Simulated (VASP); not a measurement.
# Th3P4 (I-43d) in VASP: electric field gradients with r2SCAN

Aim: the electric field gradients of Th3P4 with r2SCAN.

Everything below comes from runs of VASP 6.6.1. Logs are shortened: lines on timing, memory, paths and dates and some standing lists are left out, and cuts for length are marked.

### 1 The cell of the first run

It takes space group I-43d (No. 220, cubic). Conventional cell: a = 8.617 Å, b = 8.617 Å, c = 8.617 Å, α = 90.00°, β = 90.00°, γ = 90.00°. Within 4.1 Å of Th (site symmetry -4) lie 8 P at 2.94 to 3.02 Å and 8 Th at 4.03 Å. P (site symmetry 3) has 6 Th at 2.94 to 3.02 Å and 5 P at 3.25 to 3.73 Å within 3.9 Å.

### 2 Electric field gradients, r2SCAN

POSCAR

```
Th3P4
1.0
   -4.3085000000      4.3085000000      4.3085000000
    4.3085000000     -4.3085000000      4.3085000000
    4.3085000000      4.3085000000     -4.3085000000
Th P
6 8
Direct
    0.2500000000      0.6250000000      0.3750000000
    0.3750000000      0.2500000000      0.6250000000
    0.7500000000      0.8750000000      0.1250000000
    0.1250000000      0.7500000000      0.8750000000
    0.6250000000      0.3750000000      0.2500000000
    0.8750000000      0.1250000000      0.7500000000
    0.1582904632      0.1582904632      0.1582904632
    0.8417095368      0.5000000000      0.0000000000
    0.5000000000      0.0000000000      0.3417095368
    0.0000000000      0.8417095368      0.5000000000
    0.3417095368      0.5000000000      0.0000000000
    0.6582904632      0.6582904632      0.6582904632
    0.0000000000      0.3417095368      0.5000000000
    0.5000000000      0.0000000000      0.8417095368
```

INCAR.step1

```
SYSTEM = Th3P4
PREC     = Accurate       ! precision mode
ENCUT    = 520            ! plane-wave cutoff, eV
ISMEAR   = -1             ! smearing method
SIGMA    = 0.02           ! smearing width, eV
LREAL    = .FALSE.        ! projectors in reciprocal space
LASPH    = .TRUE.         ! aspherical terms in the spheres
NELM     = 100            ! most SCF steps
NBANDS   = 69             ! bands
GGA      = PE             ! functional
ALGO     = Normal         ! electronic algorithm
EDIFF    = 1E-4           ! SCF threshold, eV
LWAVE    = .TRUE.         ! write WAVECAR
LCHARG   = .FALSE.        ! write CHGCAR
```

INCAR.step2

```
SYSTEM = Th3P4
PREC     = Accurate       ! precision mode
ENCUT    = 520            ! plane-wave cutoff, eV
EDIFF    = 1E-8           ! SCF threshold, eV
ISMEAR   = -1             ! smearing method
SIGMA    = 0.02           ! smearing width, eV
LREAL    = .FALSE.        ! projectors in reciprocal space
LASPH    = .TRUE.         ! aspherical terms in the spheres
NELM     = 100            ! most SCF steps
ALGO     = Normal         ! electronic algorithm
ISIF     = 2              ! what is computed and relaxed
LWAVE    = .FALSE.        ! write WAVECAR
LCHARG   = .FALSE.        ! write CHGCAR
METAGGA  = R2SCAN         ! meta-GGA
LMIXTAU  = .TRUE.       
LEFG     = .TRUE.       
NBANDS   = 69             ! bands
ISTART   = 1
```

KPOINTS

```
Automatic mesh
0
G
  5 5 5
  0 0 0
```

Potentials or basis: VASP PAW PBE potentials, release 64 (Th, P).

The run is started by

```console
> cat potpaw_PBE.64/Th/POTCAR potpaw_PBE.64/P/POTCAR > POTCAR
> cp INCAR.step1 INCAR
> mpirun -np 1 vasp_std > vasp.out
> cp INCAR.step2 INCAR
> mpirun -np 1 vasp_std > vasp.out
```

OUTCAR:

```text
SYSTEM = Th3P4
   PREC = Accurate
   ENCUT = 520
   EDIFF = 1E-8
   ISMEAR = -1
   LREAL = .FALSE.
   LASPH = .TRUE.
   NELM = 100
   ISIF = 2
   METAGGA = R2SCAN
   ISTART = 1

 ion  position               nearest neighbor table
   1  0.250  0.625  0.375-   8 2.94   9 2.94  12 2.94  13 2.94  11 3.02   7 3.02  10 3.02  14 3.02

   2  0.375  0.250  0.625-   9 2.94  10 2.94  11 2.94  12 2.94   7 3.02   8 3.02  13 3.02  14 3.02

   3  0.750  0.875  0.125-   7 2.94  10 2.94  11 2.94  14 2.94   9 3.02  12 3.02  13 3.02   8 3.02
[... 7 lines left out ...]
   7  0.158  0.158  0.158-   3 2.94   4 2.94   6 2.94   2 3.02   5 3.02   1 3.02
   8  0.842  0.500  0.000-   1 2.94   4 2.94   6 2.94   2 3.02   5 3.02   3 3.02
   9  0.500  0.000  0.342-   1 2.94   2 2.94   6 2.94   4 3.02   5 3.02   3 3.02
  10  0.000  0.842  0.500-   2 2.94   3 2.94   6 2.94   5 3.02   1 3.02   4 3.02
  11  0.342  0.500  0.000-   2 2.94   3 2.94   5 2.94   6 3.02   1 3.02   4 3.02
  12  0.658  0.658  0.658-   1 2.94   2 2.94   5 2.94   4 3.02   3 3.02   6 3.02
  13  0.000  0.342  0.500-   1 2.94   4 2.94   5 2.94   2 3.02   3 3.02   6 3.02
  14  0.500  0.000  0.842-   3 2.94   4 2.94   5 2.94   2 3.02   1 3.02   6 3.02

  LATTYP: Found a body centered cubic cell.
 ALAT       =     8.6170000000

  Lattice vectors:

 A1 = (  -4.3085000000,   4.3085000000,   4.3085000000)
 A2 = (   4.3085000000,  -4.3085000000,   4.3085000000)
 A3 = (   4.3085000000,   4.3085000000,  -4.3085000000)

Analysis of symmetry for initial positions (statically):
=====================================================================
 Subroutine PRICEL returns:
 Original cell was already a primitive cell.

 Routine SETGRP: Setting up the symmetry group for a
 body centered cubic supercell.

 Subroutine GETGRP returns: Found 24 space group operations
 (whereof  3 operations were pure point group operations)
 out of a pool of 48 trial point group operations.

The static configuration has the point symmetry C_3 .
 The point group associated with its full space group is T_d .

Analysis of symmetry for dynamics (positions and initial velocities):
=====================================================================
 Subroutine PRICEL returns:
 Original cell was already a primitive cell.

 Routine SETGRP: Setting up the symmetry group for a
 body centered cubic supercell.

 Subroutine GETGRP returns: Found 24 space group operations
 (whereof  3 operations were pure point group operations)
 out of a pool of 48 trial point group operations.

The dynamic configuration has the point symmetry C_3 .
 The point group associated with its full space group is T_d .

 Subroutine INISYM returns: Found 24 space group operations
 (whereof  3 operations are pure point group operations),
 and found     1 'primitive' translations

----------------------------------------------------------------------------------------

                                     Primitive cell

  volume of cell :     319.9177

  direct lattice vectors                    reciprocal lattice vectors
    -4.308500000  4.308500000  4.308500000     0.000000000  0.116049669  0.116049669
     4.308500000 -4.308500000  4.308500000     0.116049669  0.000000000  0.116049669
     4.308500000  4.308500000 -4.308500000     0.116049669  0.116049669  0.000000000

  length of vectors
     7.462540904  7.462540904  7.462540904     0.164119016  0.164119016  0.164119016

  position of ions in fractional coordinates (direct lattice)
     0.250000000  0.625000000  0.375000000
     0.375000000  0.250000000  0.625000000
     0.750000000  0.875000000  0.125000000
     0.125000000  0.750000000  0.875000000
     0.625000000  0.375000000  0.250000000
     0.875000000  0.125000000  0.750000000
     0.158290463  0.158290463  0.158290463
     0.841709537  0.500000000  0.000000000
     0.500000000  0.000000000  0.341709537
     0.000000000  0.841709537  0.500000000
     0.341709537  0.500000000  0.000000000
     0.658290463  0.658290463  0.658290463
     0.000000000  0.341709537  0.500000000
     0.500000000  0.000000000  0.841709537

[... 94 lines left out ...]
  volume/ion in A,a.u.               =      22.85       154.21
  Fermi-wavevector in a.u.,A,eV,Ry     =   1.153811  2.180387 18.113167  1.331280
  Thomas-Fermi vector in A             =   2.290452
   LORBIT       =      0    0 simple, 1 ext, 2 COOP (PROOUT), +10 PAW based schemes
   METAGGA = R2SCAN    functional components
   LHFCALC =     F    Hartree Fock is set to
   AEXX    =    0.0000 exact exchange contribution
   IVDW    =     0    specifies the selected vdW correction
   LEPSILON=     F    determine dielectric tensor
   LRPA    =     F    only Hartree local field effects (RPA)
 non-spin polarized calculation
  energy-cutoff  :      520.00
  volume of cell :      319.92
 maximum number of plane-waves:      8638
   NGX = 27   NGY = 27   NGZ = 27

 number of electron     111.9999996 magnetization

 Free energy of the ion-electron system (eV)
  ---------------------------------------------------
  ext. energy  EPLUGINS =         0.00000000
  ---------------------------------------------------
  free energy    TOTEN  =      -535.39720361 eV

  energy without entropy =     -535.39720340  energy(sigma->0) =     -535.39720351

 E-fermi :   7.5591     XC(G=0): -11.4049

 val. band max:        7.2890169344   @ k =  -0.2000   0.2000   0.2000
 cond. band min:       7.7858230077   @ k =   0.0000   0.0000   0.0000
 fundamental gap:      0.4968060732
 Fermi energy:         7.5590831158

 k-point     1 :       0.0000    0.0000    0.0000
  band No.  band energies     occupation
      1     -32.8558      2.00000
      2     -32.8111      2.00000
      3     -32.8111      2.00000
      4     -32.8111      2.00000
      5     -32.7951      2.00000
      6     -32.7951      2.00000
[... 699 lines left out ...]
     67       9.9503      0.00000
     68      10.0329      0.00000
 [bands above 68 left out]

------------------------ aborting loop because EDIFF is reached ----------------------------------------

  FORCE on cell =-STRESS in cart. coord.  units (eV):
  Direction    XX          YY          ZZ          XY          YZ          ZX
  --------------------------------------------------------------------------------------
  -------------------------------------------------------------------------------------
  Total        4.2279293      4.2279293      4.2279293      0.0000000      0.0000000     -0.0000000
  in kB       21.1738587     21.1738587     21.1738587      0.0000000      0.0000000     -0.0000000
  external PRESSURE =      21.1738587 kB  Pullay stress =       0.0000000 kB

 VOLUME and BASIS-vectors are now :
 -----------------------------------------------------------------------------
  energy-cutoff  :      520.00
  volume of cell :      319.92
      direct lattice vectors                 reciprocal lattice vectors
    -4.308500000  4.308500000  4.308500000     0.000000000  0.116049669  0.116049669
     4.308500000 -4.308500000  4.308500000     0.116049669  0.000000000  0.116049669
     4.308500000  4.308500000 -4.308500000     0.116049669  0.116049669  0.000000000

 POSITION                                       TOTAL-FORCE (eV/Angst)
 -----------------------------------------------------------------------------------
      3.23138     -0.00000      2.15425         0.000000      0.000000      0.000000
      2.15425      3.23138      0.00000         0.000000      0.000000      0.000000
      1.07712      0.00000      6.46275         0.000000     -0.000000      0.000000
      6.46275      1.07712      0.00000         0.000000      0.000000      0.000000
     -0.00000      2.15425      3.23138         0.000000      0.000000      0.000000
      0.00000      6.46275      1.07713         0.000000     -0.000000      0.000000
      0.68199      0.68199      0.68199        -0.030465     -0.030465     -0.030465
     -1.47226      1.47226      5.78076        -0.030465      0.030465      0.030465
     -0.68199      3.62651      0.68199         0.030465      0.030465     -0.030465
      5.78076     -1.47226      1.47226         0.030465     -0.030465      0.030465
      0.68199     -0.68199      3.62651        -0.030465      0.030465      0.030465
      2.83624      2.83624      2.83624        -0.030465     -0.030465     -0.030465
      3.62651      0.68199     -0.68199         0.030465     -0.030465      0.030465
      1.47226      5.78076     -1.47226         0.030465      0.030465     -0.030465
 -----------------------------------------------------------------------------------
    total drift:                               -0.000003     -0.000003     -0.000003

  FREE ENERGIE OF THE ION-ELECTRON SYSTEM (eV)
  ---------------------------------------------------
  free  energy   TOTEN  =      -535.3972036101 eV

  energy  without entropy=     -535.3972034013  energy(sigma->0) =     -535.39720351

 Electric field gradients (V/A^2)
---------------------------------------------------------------------
 ion       V_xx      V_yy      V_zz      V_xy      V_xz      V_yz
---------------------------------------------------------------------
   1       8.753    -4.376    -4.376    -0.000    -0.000    -0.000
   2      -4.376     8.753    -4.376    -0.000    -0.000    -0.000
   3       8.753    -4.376    -4.376    -0.000    -0.000    -0.000
   4      -4.376     8.753    -4.376    -0.000    -0.000    -0.000
   5      -4.376    -4.376     8.753    -0.000    -0.000    -0.000
   6      -4.376    -4.376     8.753    -0.000    -0.000    -0.000
   7       0.000    -0.000     0.000    -3.015    -3.015    -3.015
   8       0.000    -0.000    -0.000     3.015     3.015    -3.014
   9      -0.000    -0.000     0.000    -3.014     3.015     3.015
  10      -0.000     0.000    -0.000     3.015    -3.014     3.015
  11       0.000    -0.000    -0.000     3.015     3.015    -3.014
  12      -0.000    -0.000     0.000    -3.015    -3.015    -3.015
  13      -0.000     0.000    -0.000     3.015    -3.014     3.015
  14      -0.000    -0.000     0.000    -3.014     3.015     3.015
---------------------------------------------------------------------

 Electric field gradients after diagonalization (V/A^2)
 (convention: |V_zz| > |V_xx| > |V_yy|)
----------------------------------------------------------------------
 ion       V_xx      V_yy      V_zz     asymmetry (V_yy - V_xx)/ V_zz
----------------------------------------------------------------------
   1      -4.376    -4.376     8.753       0.000
   2      -4.376    -4.376     8.753       0.000
   3      -4.376    -4.376     8.753       0.000
   4      -4.376    -4.376     8.753       0.000
   5      -4.376    -4.376     8.753       0.000
   6      -4.376    -4.376     8.753       0.000
   7       3.015     3.015    -6.029       0.000
   8       3.015     3.014    -6.029       0.000
   9       3.015     3.014    -6.029       0.000
  10       3.015     3.014    -6.029       0.000
  11       3.015     3.014    -6.029       0.000
  12       3.015     3.015    -6.029       0.000
  13       3.015     3.014    -6.029       0.000
  14       3.015     3.014    -6.029       0.000
----------------------------------------------------------------------

           NMR quadrupolar parameters

 Cq : quadrupolar parameter    Cq=e*Q*V_zz/h
 eta: asymmetry parameters     (V_yy - V_xx)/ V_zz
 Q  : nuclear electric quadrupole moment in mb (millibarn)
----------------------------------------------------------------------
 ion       Cq(MHz)       eta       Q (mb)
----------------------------------------------------------------------
   1       0.021       0.000       1.000
   2       0.021       0.000       1.000
   3       0.021       0.000       1.000
   4       0.021       0.000       1.000
   5       0.021       0.000       1.000
   6       0.021       0.000       1.000
   7      -0.015       0.000       1.000
   8      -0.015       0.000       1.000
   9      -0.015       0.000       1.000
  10      -0.015       0.000       1.000
  11      -0.015       0.000       1.000
  12      -0.015       0.000       1.000
  13      -0.015       0.000       1.000
  14      -0.015       0.000       1.000
----------------------------------------------------------------------
```

Run time: 20 min. Hardware: 1 thread of Intel Xeon Platinum 8488C (Sapphire Rapids), shared host; peak memory 0.55 GiB.

What came out:

* Free energy: -535.3972 eV
* Pressure: 2.1 GPa
* Largest force: 0.053 eV/Å
* Band gap on the k mesh: 0.50 eV (least direct gap 0.65 eV)
* Largest electric field gradient by atom: Th +8.8; P -6.0 V/Å²

Forces in eV/Å, atoms in the order of the input:
```
Th   0.000  0.000  0.000
Th   0.000  0.000  0.000
Th   0.000  0.000  0.000
Th   0.000  0.000  0.000
Th   0.000  0.000  0.000
Th   0.000  0.000  0.000
P   -0.030 -0.030 -0.030
P   -0.030  0.030  0.030
P    0.030  0.030 -0.030
P    0.030 -0.030  0.030
P   -0.030  0.030  0.030
P   -0.030 -0.030 -0.030
P    0.030 -0.030  0.030
P    0.030  0.030 -0.030
```

Electric field gradients, principal values (V/Å²):
```tsv
atom	least	middle	greatest (by size)
1 Th	-4.376	-4.376	8.753
2 Th	-4.376	-4.376	8.753
3 Th	-4.376	-4.376	8.753
4 Th	-4.376	-4.376	8.753
5 Th	-4.376	-4.376	8.753
6 Th	-4.376	-4.376	8.753
7 P	3.015	3.015	-6.029
8 P	3.014	3.015	-6.029
9 P	3.014	3.015	-6.029
10 P	3.014	3.015	-6.029
11 P	3.014	3.015	-6.029
12 P	3.015	3.015	-6.029
13 P	3.014	3.015	-6.029
14 P	3.014	3.015	-6.029
```

Caveat: without QUAD_EFG the Cq values of the log hold for a quadrupole moment of 1 mb, not for the nuclei; the PAW data sets were made with another functional, which shifts forces and pressure a little; spin-orbit coupling is left out, which moves the levels of the heavy elements; an odd mesh through Γ misses points on the zone boundary, where band edges can lie.
